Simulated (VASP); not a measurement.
**AlP: quasiparticle gap under strain**

Wanted: the deformation potential of the gap of AlP, from G0W0. The cell is of the zinc-blende type, one of the forms listed for this formula. The start is a cell from a database of measured crystal structures.

Program: VASP 6.6.1. Level of theory: PBE; plane waves and PAW (P_GW, Al_GW), in the first sound run; inputs show where later runs differ. Results are calculated unless marked as measured.

The database entry behind the starting cell differs from later determinations by our own check (0.1 to 0.3 % short, probably kX units), so it need not match the best structure at ambient conditions.

## (1) Starting point

It takes space group F-43m (No. 216, cubic). Conventional cell: a = 5.451 Å, b = 5.451 Å, c = 5.451 Å, α = 90.00°, β = 90.00°, γ = 90.00°. Nearest to P lie 4 Al at 2.36 Å. Nearest to Al lie 4 P at 2.36 Å. Farther neighbours are not listed.

Structure file:

```cif
data_structure
_symmetry_space_group_name_H-M 'P 1'
_symmetry_Int_Tables_number 1
_cell_length_a 3.8544
_cell_length_b 3.8544
_cell_length_c 3.8544
_cell_angle_alpha 60.000
_cell_angle_beta 60.000
_cell_angle_gamma 60.000
_cell_volume 40.49
loop_
_atom_site_label
_atom_site_type_symbol
_atom_site_fract_x
_atom_site_fract_y
_atom_site_fract_z
_atom_site_occupancy
P1 P 0.75000 0.75000 0.75000 1
Al2 Al 0.00000 0.00000 0.00000 1
```

## (2) Ground state

The orbitals come from a self-consistent PBE run with a tight EDIFF and a narrow smearing. KPOINTS_OPT adds the bands along a path, which shows whether the mesh holds the band edges.

INCAR reads:

```
SYSTEM = AlP
PREC = Accurate
ENCUT = 300
EDIFF = 1E-08
NELM = 100
ISMEAR = 0
SIGMA = 0.01
LREAL = .FALSE.
ALGO = Normal
GGA = PE
NBANDS = 10
LORBIT = 11
LWAVE = .TRUE.
LCHARG = .FALSE.
KPAR = 8
```

POSCAR reads:

```
AlP
1.0
    0.0000000000      2.7255000000      2.7255000000
    2.7255000000      0.0000000000      2.7255000000
    2.7255000000      2.7255000000      0.0000000000
P Al
1 1
Direct
    0.7500000000      0.7500000000      0.7500000000
    0.0000000000      0.0000000000      0.0000000000
```

KPOINTS reads:

```
Automatic mesh
0
Gamma
6 6 6
0 0 0
```

KPOINTS_OPT reads:

```
Line mode
12
Line-mode
Reciprocal
  0.00000000   0.00000000   0.00000000 GAMMA
  0.50000000   0.00000000   0.50000000 X

  0.50000000   0.00000000   0.50000000 X
  0.50000000   0.25000000   0.75000000 W

  0.50000000   0.25000000   0.75000000 W
  0.37500000   0.37500000   0.75000000 K

  0.37500000   0.37500000   0.75000000 K
  0.00000000   0.00000000   0.00000000 GAMMA

  0.00000000   0.00000000   0.00000000 GAMMA
  0.50000000   0.50000000   0.50000000 L

  0.50000000   0.50000000   0.50000000 L
  0.62500000   0.25000000   0.62500000 U

  0.62500000   0.25000000   0.62500000 U
  0.50000000   0.25000000   0.75000000 W

  0.50000000   0.25000000   0.75000000 W
  0.50000000   0.50000000   0.50000000 L

  0.50000000   0.50000000   0.50000000 L
  0.37500000   0.37500000   0.75000000 K

  0.62500000   0.25000000   0.62500000 U
  0.50000000   0.00000000   0.50000000 X
```

PAW data sets: P_GW and Al_GW (PBE family, release 64).

On the command line:

```console
$ mpirun -np 8 vasp_std
```

The log of the run:

```text
[banner, memory and clock lines left out]
running    8 mpi-ranks, on    1 nodes
 distrk:  each k-point on    1 cores,    8 groups
 distr:  one band on    1 cores,    1 groups

 POSCAR found type information on POSCAR P Al
 POSCAR found :  2 types and       2 ions
|                                                                             |
|           W    W    AA    RRRRR   N    N  II  N    N   GGGG   !!!           |
|           W    W   A  A   R    R  NN   N  II  NN   N  G    G  !!!           |
|           W    W  A    A  R    R  N N  N  II  N N  N  G       !!!           |
|           W WW W  AAAAAA  RRRRR   N  N N  II  N  N N  G  GGG   !            |
|           WW  WW  A    A  R   R   N   NN  II  N   NN  G    G                |
|           W    W  A    A  R    R  N    N  II  N    N   GGGG   !!!           |
|                                                                             |
|     For optimal performance we recommend to set                             |
|       NCORE = 2 up to number-of-cores-per-socket                            |
|     NCORE specifies how many cores store one orbital (NPAR=cpu/NCORE).      |
|     This setting can greatly improve the performance of VASP for DFT.       |
|     The default, NCORE=1 might be grossly inefficient on modern             |
|     multi-core architectures or massively parallel machines. Do your        |
|     Unfortunately you need to use the default for GW and RPA                |
|     calculations (for HF NCORE is supported but not extensively tested      |
|     yet).                                                                   |
|                                                                             |

 LDA part: xc-table for (Slater+PW92), standard interpolation
 POSCAR, INCAR and KPOINTS ok, starting setup
 FFT: planning ... GRIDC
 FFT: planning ... GRID_SOFT
 FFT: planning ... GRID
 WAVECAR not read
 entering main loop
       N       E                     dE             d eps       ncg     rms          rms(c)
DAV:   1     0.737880057153E+01    0.73788E+01   -0.28570E+03   328   0.481E+02
DAV:   2    -0.101305433094E+02   -0.17509E+02   -0.16029E+02   500   0.886E+01
DAV:   3    -0.107138958900E+02   -0.58335E+00   -0.58252E+00   434   0.146E+01
DAV:   4    -0.107194507521E+02   -0.55549E-02   -0.55541E-02   458   0.181E+00
DAV:   5    -0.107195342979E+02   -0.83546E-04   -0.83544E-04   438   0.153E-01    0.319E+00
DAV:   6    -0.104070280029E+02    0.31251E+00   -0.64530E-01   372   0.325E+00    0.166E+00
DAV:   7    -0.103613597258E+02    0.45668E-01   -0.22103E-01   426   0.210E+00    0.595E-01
DAV:   8    -0.103614625098E+02   -0.10278E-03   -0.13906E-02   380   0.670E-01    0.634E-02
DAV:   9    -0.103616563409E+02   -0.19383E-03   -0.79619E-04   406   0.179E-01    0.297E-02
DAV:  10    -0.103617309008E+02   -0.74560E-04   -0.11256E-04   398   0.629E-02    0.646E-03
DAV:  11    -0.103617356600E+02   -0.47593E-05   -0.28722E-05   414   0.276E-02    0.520E-03
DAV:  12    -0.103617355148E+02    0.14524E-06   -0.55530E-06   410   0.111E-02    0.379E-04
DAV:  13    -0.103617354925E+02    0.22289E-07   -0.21348E-07   430   0.308E-03    0.184E-04
DAV:  14    -0.103617354507E+02    0.41801E-07   -0.55252E-09   378   0.496E-04    0.947E-05
DAV:  15    -0.103617354324E+02    0.18329E-07   -0.15103E-09   238   0.209E-04    0.227E-05
DAV:  16    -0.103617354343E+02   -0.19388E-08   -0.21573E-10   210   0.109E-04
   1 F= -.10361735E+02 E0= -.10361735E+02  d E =-.375005E-15
 Start KPOINTS_OPT (optional k-point list driver)
k-point batch [1-16\120]
       N       E                     dE             ncg
DAV:   1     0.280176765567E+03   -0.18593E+04      320
DAV:   2    -0.148686677930E+02   -0.29505E+03      486
DAV:   3    -0.251879235682E+02   -0.10319E+02      508
DAV:   4    -0.252373726727E+02   -0.49449E-01      492
DAV:   5    -0.252385352988E+02   -0.11626E-02      472
DAV:   6    -0.252385937975E+02   -0.58499E-04      492
DAV:   7    -0.252385985184E+02   -0.47209E-05      454
DAV:   8    -0.252385991256E+02   -0.60716E-06      466
DAV:   9    -0.252385991290E+02   -0.34095E-08      374
[...]
k-point batch [113-120\120]
       N       E                     dE             ncg
DAV:   1     0.201425475710E+04   -0.17681E+04      160
DAV:   2     0.188647588290E+04   -0.12778E+03      230
DAV:   3     0.188207109800E+04   -0.44048E+01      280
DAV:   4     0.188205806301E+04   -0.13035E-01      272
DAV:   5     0.188205798438E+04   -0.78628E-04      266
DAV:   6     0.188205798411E+04   -0.26568E-06      262
DAV:   7     0.188205798411E+04   -0.22142E-08      250
 writing wavefunctions
```

The job ended after 5 s (8 MPI ranks of Intel Xeon Platinum 8488C (Sapphire Rapids), shared host; peak memory 1.1 GiB; 31 s of CPU time).

Lines that name or quote the potential files are left out of all logs, and their timing lines are given in words.

From OUTCAR (step 2):

```text
ion  position               nearest neighbor table
   1  0.750  0.750  0.750-   2 2.36   2 2.36   2 2.36   2 2.36
   2  0.000  0.000  0.000-   1 2.36   1 2.36   1 2.36   1 2.36

  LATTYP: Found a face centered cubic cell.
 ALAT       =     5.4510000000

 Subroutine GETGRP returns: Found 24 space group operations
 (whereof 24 operations were pure point group operations)

The static configuration has the point symmetry T_d .

 Found     16 irreducible k-points:

   k-points           NKPTS =     16   k-points in BZ     NKDIM =     16   number of bands    NBANDS=     10

   dimension x,y,z NGX =    24 NGY =   24 NGZ =   24
   dimension x,y,z NGXF=    48 NGYF=   48 NGZF=   48

   ENCUT  =  300.0 eV  22.05 Ry    4.70 a.u.   5.44  5.44  5.44*2*pi/ulx,y,z

   NELECT =       8.0000    total number of electrons

 k-points in reciprocal lattice and weights: Automatic mesh
   0.00000000  0.00000000  0.00000000       0.005
   0.16666667  0.00000000  0.00000000       0.037
   0.33333333  0.00000000  0.00000000       0.037
   0.50000000  0.00000000  0.00000000       0.019
   0.16666667  0.16666667  0.00000000       0.028
   0.33333333  0.16666667  0.00000000       0.111
   0.50000000  0.16666667  0.00000000       0.111
  -0.33333333  0.16666667  0.00000000       0.111
  -0.16666667  0.16666667  0.00000000       0.056
[...]
-0.33333333  0.33333333  0.16666667       0.111
  -0.33333333  0.50000000  0.16666667       0.056

 average (electrostatic) potential at core
       1 -74.3813       2 -53.0360

 E-fermi :   3.9618

 k-point     1 :       0.0000    0.0000    0.0000
  band No.  band energies     occupation
      1      -7.6255      2.00000
      2       3.9108      2.00000
      3       3.9108      2.00000
      4       3.9108      2.00000
      5       7.2535      0.00000
      6       8.4758      0.00000
      7       8.4758      0.00000
      8       8.4758      0.00000
      9      12.7306      0.00000
    ...

 k-point     2 :       0.1667    0.0000    0.0000
  band No.  band energies     occupation
      1      -7.3206      2.00000
      2       2.0358      2.00000
      3       3.6676      2.00000
      4       3.6676      2.00000
      5       7.5600      0.00000
      6       8.9122      0.00000
      7       8.9122      0.00000
      8       9.5988      0.00000
      9      12.0966      0.00000
    ...

 k-point     3 :       0.3333    0.0000    0.0000
  band No.  band energies     occupation
      1      -6.5261      2.00000
      2      -0.4413      2.00000
      3       3.2947      2.00000
      4       3.2947      2.00000
      5       6.9820      0.00000
      6       8.9603      0.00000
      7       8.9603      0.00000
      8      11.8716      0.00000
      9      13.0351      0.00000
    ...

  Total        0.6424363      0.6424363      0.6424363      0.0000000      0.0000000     -0.0000000
  in kB       25.4197989     25.4197989     25.4197989      0.0000000      0.0000000     -0.0000000
  external PRESSURE =      25.4197989 kB  Pullay stress =       0.0000000 kB

  energy-cutoff  :      300.00
  volume of cell :       40.49
      direct lattice vectors                 reciprocal lattice vectors
     0.000000000  2.725500000  2.725500000    -0.183452578  0.183452578  0.183452578
     2.725500000  0.000000000  2.725500000     0.183452578 -0.183452578  0.183452578
     2.725500000  2.725500000  0.000000000     0.183452578  0.183452578 -0.183452578

 POSITION                                       TOTAL-FORCE (eV/Angst)
 -----------------------------------------------------------------------------------
      4.08825      4.08825      4.08825         0.000000      0.000000      0.000000
      0.00000      0.00000      0.00000        -0.000000     -0.000000     -0.000000
 -----------------------------------------------------------------------------------
    total drift:                                0.000002      0.000002      0.000002

  FREE ENERGIE OF THE ION-ELECTRON SYSTEM (eV)
  ---------------------------------------------------
  free  energy   TOTEN  =       -10.3617354343 eV

  energy  without entropy=      -10.3617354343  energy(sigma->0) =      -10.36173543

 total charge
# of ion       s       p       d       tot
------------------------------------------
    1        1.108   1.815   0.036   2.959
    2        0.469   0.486   0.085   1.040
--------------------------------------------------
tot          1.576   2.302   0.121   3.999

[... 3 further parts left out ...]
```

This step gave:

```yaml
free_energy_toten: -10.36 eV
fermi_energy: 3.962 eV
pressure: 2.542 GPa
least_gap_on_mesh_and_path: 1.570 eV
least_direct_gap_on_mesh_and_path: 3.343 eV
```

The highest empty bands on the path are converged less tightly, to about 0.1 eV. The electronic bands at the labelled points (eV, zero at the valence-band top; v1 is the highest filled band, c1 the lowest empty one):

| point | v3 | v2 | v1 | c1 | c2 | c3 | c4 |
| --- | --- | --- | --- | --- | --- | --- | --- |
| Γ | 0.00 | 0.00 | 0.00 | 3.34 | 4.57 | 4.57 | 4.57 |
| 0.55 of the way | -3.21 | -1.43 | -1.43 | 2.68 | 3.82 | 7.46 | 7.46 |
| X | -5.33 | -2.11 | -2.11 | 1.57 | 2.47 | 11.11 | 11.11 |
| 0.55 of the way | -5.13 | -2.74 | -2.57 | 2.83 | 3.78 | 8.40 | 8.76 |
| W | -4.93 | -3.19 | -2.83 | 4.33 | 5.96 | 6.14 | 6.40 |
| 0.55 of the way | -5.00 | -3.36 | -2.21 | 3.18 | 5.21 | 7.38 | 7.74 |
| K | -5.04 | -3.44 | -1.74 | 2.43 | 5.12 | 8.48 | 8.76 |
| 0.55 of the way | -3.13 | -1.69 | -0.33 | 4.36 | 5.09 | 5.35 | 6.19 |
| Γ | 0.00 | 0.00 | 0.00 | 3.34 | 4.57 | 4.57 | 4.57 |
| 0.45 of the way | -2.83 | -0.39 | -0.39 | 3.43 | 5.14 | 5.14 | 6.62 |
| L | -5.55 | -0.77 | -0.77 | 2.83 | 4.82 | 4.82 | 8.29 |
| 0.55 of the way | -5.22 | -2.57 | -1.25 | 3.23 | 5.55 | 6.24 | 7.74 |
| U | -5.04 | -3.44 | -1.74 | 2.43 | 5.12 | 8.48 | 8.76 |
| 0.55 of the way | -4.98 | -3.33 | -2.36 | 3.45 | 5.26 | 7.15 | 7.45 |
| W | -4.93 | -3.19 | -2.83 | 4.33 | 5.96 | 6.14 | 6.40 |
| 0.45 of the way | -5.13 | -2.78 | -1.62 | 3.98 | 4.64 | 7.20 | 7.55 |
| L | -5.55 | -0.77 | -0.77 | 2.83 | 4.82 | 4.82 | 8.29 |
| 0.45 of the way | -5.31 | -2.19 | -1.13 | 3.39 | 5.10 | 5.84 | 8.11 |
| K | -5.04 | -3.44 | -1.74 | 2.43 | 5.12 | 8.48 | 8.76 |
| jump to U | -5.04 | -3.44 | -1.74 | 2.43 | 5.12 | 8.48 | 8.76 |
| 0.45 of the way | -5.22 | -2.77 | -2.00 | 1.99 | 3.35 | 9.85 | 10.19 |
| X | -5.33 | -2.11 | -2.11 | 1.57 | 2.47 | 11.11 | 11.12 |

Of the projections kept (P, Al), the largest for each band there; the rest of the weight can lie on other orbitals:

| point | v3 | v2 | v1 | c1 | c2 | c3 | c4 |
| --- | --- | --- | --- | --- | --- | --- | --- |
| Γ | P 0.84 | P 0.84 | P 0.84 | P 0.67 | Al 0.67 | Al 0.67 | Al 0.67 |
| X | Al 0.54 | P 0.73 | P 0.73 | P 0.51 | Al 0.61 | P 0.52 | P 0.52 |
| W | Al 0.58 | P 0.75 | P 0.68 | P 0.78 | P 0.59 | Al 0.52 | Al 0.57 |
| K | Al 0.56 | P 0.71 | P 0.74 | Al 0.53 | P 0.61 | P 0.59 | P 0.69 |
| Γ | P 0.84 | P 0.84 | P 0.84 | P 0.67 | Al 0.67 | Al 0.67 | Al 0.67 |
| L | P 0.53 | P 0.79 | P 0.79 | Al 0.53 | Al 0.58 | Al 0.58 | P 0.76 |

The electronic bands as a text plot (rows in eV, shown from -5.6 to 4.6 only):

```
    4.4 |+++        +++      ++++++               ++ ++       +
    3.9 | ++ +              +   +   +            +  +++
    3.5 |+  + +        +   +     +++ +     ++             +
    3.1 |      +   ++     +           +++ +  +  +      + + +   +
    2.7 |    +  +++     +                +    ++        +   ++  +
    2.2 |     +    +     +                                    +
    1.8 |      ++ +                                            ++
    1.4 |        +
    1.0 |
    0.6 |
    0.1 |                       ***
   -0.3 |**                   **** ***
   -0.7 | ***               ** *   *  *****            ***
   -1.1 |  *              **    *          **         ** ***
   -1.5 |    **          *    **    *      * **      *      **
   -2.0 |   *  ***      *            *         **   * *   *   ***
   -2.4 |         **   *     *              *      * *     *    *
   -2.8 |           ***     *                *   **            *
   -3.2 |    *       *******  *               *******       * *
   -3.7 |     *              *        *                      *
   -4.1 |                   *          *
   -4.5 |      *           *
   -4.9 |       *   *******                   *******       ***
   -5.3 |        ***                    ******       *******   **
         Γ       X    W  K        Γ      L     U  W     L   K|U X
```

The cell has a gap of 1.57 eV on mesh and path and a pressure of +2.5 GPa, which holds the misfit of the given cell and coordinates with this functional, and any error of cutoff, mesh and data sets.

## (3) Empty bands

The next step needs empty bands that the ground-state run didn't converge, so the Hamiltonian is diagonalised exactly for NBANDS bands, in a single step. LOPTICS writes the k-derivatives of the orbitals (WAVEDER), which give the long-wavelength limit of the screening.

INCAR reads:

```
SYSTEM = AlP
PREC = Accurate
ENCUT = 300
ISMEAR = 0
SIGMA = 0.01
LREAL = .FALSE.
GGA = PE
NBANDS = 176
ALGO = Exact
NELM = 1
LWAVE = .TRUE.
LCHARG = .FALSE.
LOPTICS = .TRUE.
NEDOS = 1000
CSHIFT = 0.1
```

POSCAR is that of step 2.

KPOINTS is that of step 2.

On the command line:

```console
$ mpirun -np 8 vasp_std
```

The log of the run:

```text
[banner, memory and clock lines left out]
running    8 mpi-ranks, on    1 nodes
 distrk:  each k-point on    8 cores,    1 groups
 distr:  one band on    1 cores,    8 groups

 POSCAR found type information on POSCAR P Al
 POSCAR found :  2 types and       2 ions
 [... a notice as in an earlier step ...]

 LDA part: xc-table for (Slater+PW92), standard interpolation
 found WAVECAR, reading the header
  number of bands has changed, file:    10 present:   176
  trying to continue reading WAVECAR, but it might fail
 POSCAR, INCAR and KPOINTS ok, starting setup
 FFT: planning ... GRIDC
 FFT: planning ... GRID_SOFT
 FFT: planning ... GRID
 reading WAVECAR
 random initialization beyond band           10
 the WAVECAR file was read successfully
 initial charge from wavefunction
 entering main loop
       N       E                     dE             d eps       ncg     rms          rms(c)
DIA:   1    -0.103617354335E+02   -0.10362E+02    0.00000E+00     0   0.000E+00
   1 F= -.10361735E+02 E0= -.10361735E+02  d E =-.676999E-42
 writing wavefunctions
 optical routines
 imaginary and real dielectric function
 recalculating local potential from charge density
 direction            1
 direction            2
 direction            3
```

Elapsed: 4 s, on 8 MPI ranks; peak memory 0.97 GiB.

OUTCAR, selected parts (step 3):

```text
The static configuration has the point symmetry T_d .

 Found     16 irreducible k-points:

   k-points           NKPTS =     16   k-points in BZ     NKDIM =     16   number of bands    NBANDS=    176

   NELECT =       8.0000    total number of electrons

 E-fermi :   4.0044

  Total        0.6424458      0.6424458      0.6424458      0.0000000      0.0000000      0.0000000
  in kB       25.4201760     25.4201760     25.4201760      0.0000000      0.0000000      0.0000000
  external PRESSURE =      25.4201760 kB  Pullay stress =       0.0000000 kB

 POSITION                                       TOTAL-FORCE (eV/Angst)
 -----------------------------------------------------------------------------------
      4.08825      4.08825      4.08825        -0.000000     -0.000000     -0.000000
      0.00000      0.00000      0.00000         0.000000      0.000000      0.000000
 -----------------------------------------------------------------------------------
    total drift:                                0.000002      0.000002      0.000002

  FREE ENERGIE OF THE ION-ELECTRON SYSTEM (eV)
  ---------------------------------------------------
  free  energy   TOTEN  =       -10.3617354335 eV

  energy  without entropy=      -10.3617354335  energy(sigma->0) =      -10.36173543

 plasma frequency squared (from intraband transitions) (eV^2)
  --------------------------------------------------------------------------------------
       0.000       0.000      -0.000
       0.000       0.000       0.000
      -0.000       0.000       0.000

[... 14 parts as in an earlier step ...]
```

The gap is read on the k-mesh alone, so it is an upper bound where the band edges lie off the mesh.

Numbers from this step:

* gap on the k-mesh: 1.570 eV
* least direct gap on the k-mesh: 3.343 eV

WAVECAR now holds 176 bands for 8 electrons. Its independent-particle dielectric tensor has xx, yy, zz = 9.6, 9.6, 9.6 on this mesh, which isn't tested for convergence in mesh or bands and lacks local fields.

(Continued in part 2 of 4.)

[Lines on the potential files, build, host, timing and source positions are cut from VASP's logs without a mark.]

[Logs are printed without paths, hosts, clocks, repeated set-up lines and the standing remarks that a program may print on its own settings, such as how far it seeks lower states.]

[Hosts, paths, dates, database ids (printed as entryN), source tags and the programs' standing remarks are cut or masked in the printed files.]

[Pressures printed for these runs are not shown converged in the cutoff: they can be off by several GPa and have the wrong sign.]

[In band tables of VASP the shares of atoms and orbitals are scaled to a sum of 1 inside the atoms' spheres.]
